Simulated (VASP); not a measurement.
Set up this calculation in VASP 6.6.1, as the native input.

* Task: electric field gradients
* Functional: PBEsol
* Potentials or basis: VASP PAW PBE potentials, release 64 (Nb_sv, Zn)
* Cutoff: 520 eV
* k mesh: 10 × 10 × 10
* Occupations: fermi-dirac, width 0.05 eV
* Spin: no spin polarisation
* Dipole correction: no
* Further INCAR settings: ALGO = Normal; EDIFF = 1e-08; NBANDS = 32

The structure of NbZn3 lies in POSCAR:

```
NbZn3
1.0
    3.8536917517      0.0000000000      0.0000000000
    0.0000000000      3.8536917517      0.0000000000
    0.0000000000      0.0000000000      3.8536917517
Nb Zn
1 3
Direct
    0.0000000000      0.0000000000      0.0000000000
    0.0000000000      0.5000000000      0.5000000000
    0.5000000000      0.0000000000      0.5000000000
    0.5000000000      0.5000000000      0.0000000000
```

The input as run:

INCAR

```
PREC = Accurate
ENCUT = 520
EDIFF = 1E-8
ISMEAR = -1
SIGMA = 0.05
LREAL = False
LASPH = True
NELM = 100
ALGO = Normal
ISIF = 2
LWAVE = False
LCHARG = False
GGA = PS
LEFG = True
NBANDS = 32
```

KPOINTS

```
Automatic mesh
0
Gamma
  10 10 10
```

Potentials or basis: VASP PAW PBE potentials, release 64 (Nb_sv, Zn).

Run with:

```sh
$ cat potpaw_PBE.64/Nb_sv/POTCAR potpaw_PBE.64/Zn/POTCAR > POTCAR
$ mpirun -np 1 vasp_std > vasp.out
```

Results of the run:

```json
{
  "Pressure": "3.1 GPa",
  "Band gap on the k mesh": "zero (an odd number of electrons rules out a gap without spin polarisation)",
  "Largest electric field gradient by atom": "Nb +0.0; Zn +65.9 V/Å²"
}
```

Caveat: the cell stands under pressure; without QUAD_EFG the Cq values of the log hold for a quadrupole moment of 1 mb, not for the nuclei; the PAW data sets were made with another functional, which shifts forces and pressure a little.

Wall time 55 s on 1 thread of AMD EPYC 9R45 96-Core Processor (Zen 5) (shared host), peak memory 0.2 GiB.
